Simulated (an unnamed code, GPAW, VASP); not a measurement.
**ZrZn: 3 runs at one level of theory**

```
CELL_PARAMETERS angstrom
3.32330 0.00000 0.00000
0.00000 3.32330 0.00000
0.00000 0.00000 3.32330
ATOMIC_POSITIONS crystal
Zr 0.49576 0.52503 0.47758
Zn 0.05586 0.00826 0.01825
```

The cell comes from a database or a generator and needn't be the stable form of this composition.

Alike in all runs: task electron localisation function; functional LDA; k mesh 8 × 8 × 8; occupations methfessel-paxton, width 0.1 eV; no spin polarisation; no spin-orbit coupling. LDA stands for any of its common fits. Pressure is positive in compression and, in plane waves, holds the error of the finite cutoff, which the unnamed code's Pulay term estimates and takes out.

```json
{"program and potentials": "unnamed code, unnamed-code PAW", "plane-wave cutoff (eV)": "420", "notes": "potentials made for PBE, which the unnamed code adapts in part; Pulay term of +0.03 GPa included", "band gap (eV)": "no gap", "pressure (GPa)": "-4.67", "largest force (eV/Å)": "0.995"}
{"program and potentials": "GPAW, the program's PAW data sets (release 1.2.1) made for this functional", "plane-wave cutoff (eV)": "600", "notes": "-", "band gap (eV)": "no gap", "pressure (GPa)": "-5.14", "largest force (eV/Å)": "0.978"}
{"program and potentials": "VASP, LDA PAW files Zn, Zr_sv, 500 eV", "plane-wave cutoff (eV)": "500", "notes": "-", "band gap (eV)": "no gap", "pressure (GPa)": "-4.35", "largest force (eV/Å)": "1.016"}
```

Force on atom 2 (Zn), eV/Å:

```json
{"program and potentials": "unnamed code, unnamed-code PAW", "x": "-0.790", "y": "0.236", "z": "-0.557"}
{"program and potentials": "GPAW, the program's PAW data sets (release 1.2.1) made for this functional", "x": "-0.777", "y": "0.232", "z": "-0.548"}
{"program and potentials": "VASP, LDA PAW files Zn, Zr_sv, 500 eV", "x": "-0.806", "y": "0.241", "z": "-0.569"}
```

None finds a gap. The pressure spans -5.14 (GPAW, the program's PAW data sets (release 1.2.1) made for this functional) to -4.35 GPa (VASP, LDA PAW files Zn, Zr_sv, 500 eV). The atoms of the given cell lie far from their minimum at this level.

The functional is the same throughout but for its coding, so the spread measures potentials, basis and numerics; runs on potential files found faulty are left out.

Time and hardware:

|  | unnamed code | GPAW | VASP |
| --- | --- | --- | --- |
| wall time | 13 s | - | - |
| run on | 1 thread | 1 thread | 1 core |
| processor | Intel Xeon at 2.3 GHz | Arm Neoverse V1 | Intel Xeon Platinum 8375C (Ice Lake) |
| launch command | `dft run input.yaml --threads 1 --pin off --max-ram 3584MiB --backend cpu --events-out ev --progress --plain --runs-dir out` | `OMP_NUM_THREADS=1 python run.py` | `mpirun -np 1 vasp_std > vasp.out` |

Each run was timed once on a host shared with other jobs, which can slow it. A run may also have computed things that aren't shown. The unnamed code was a development build.
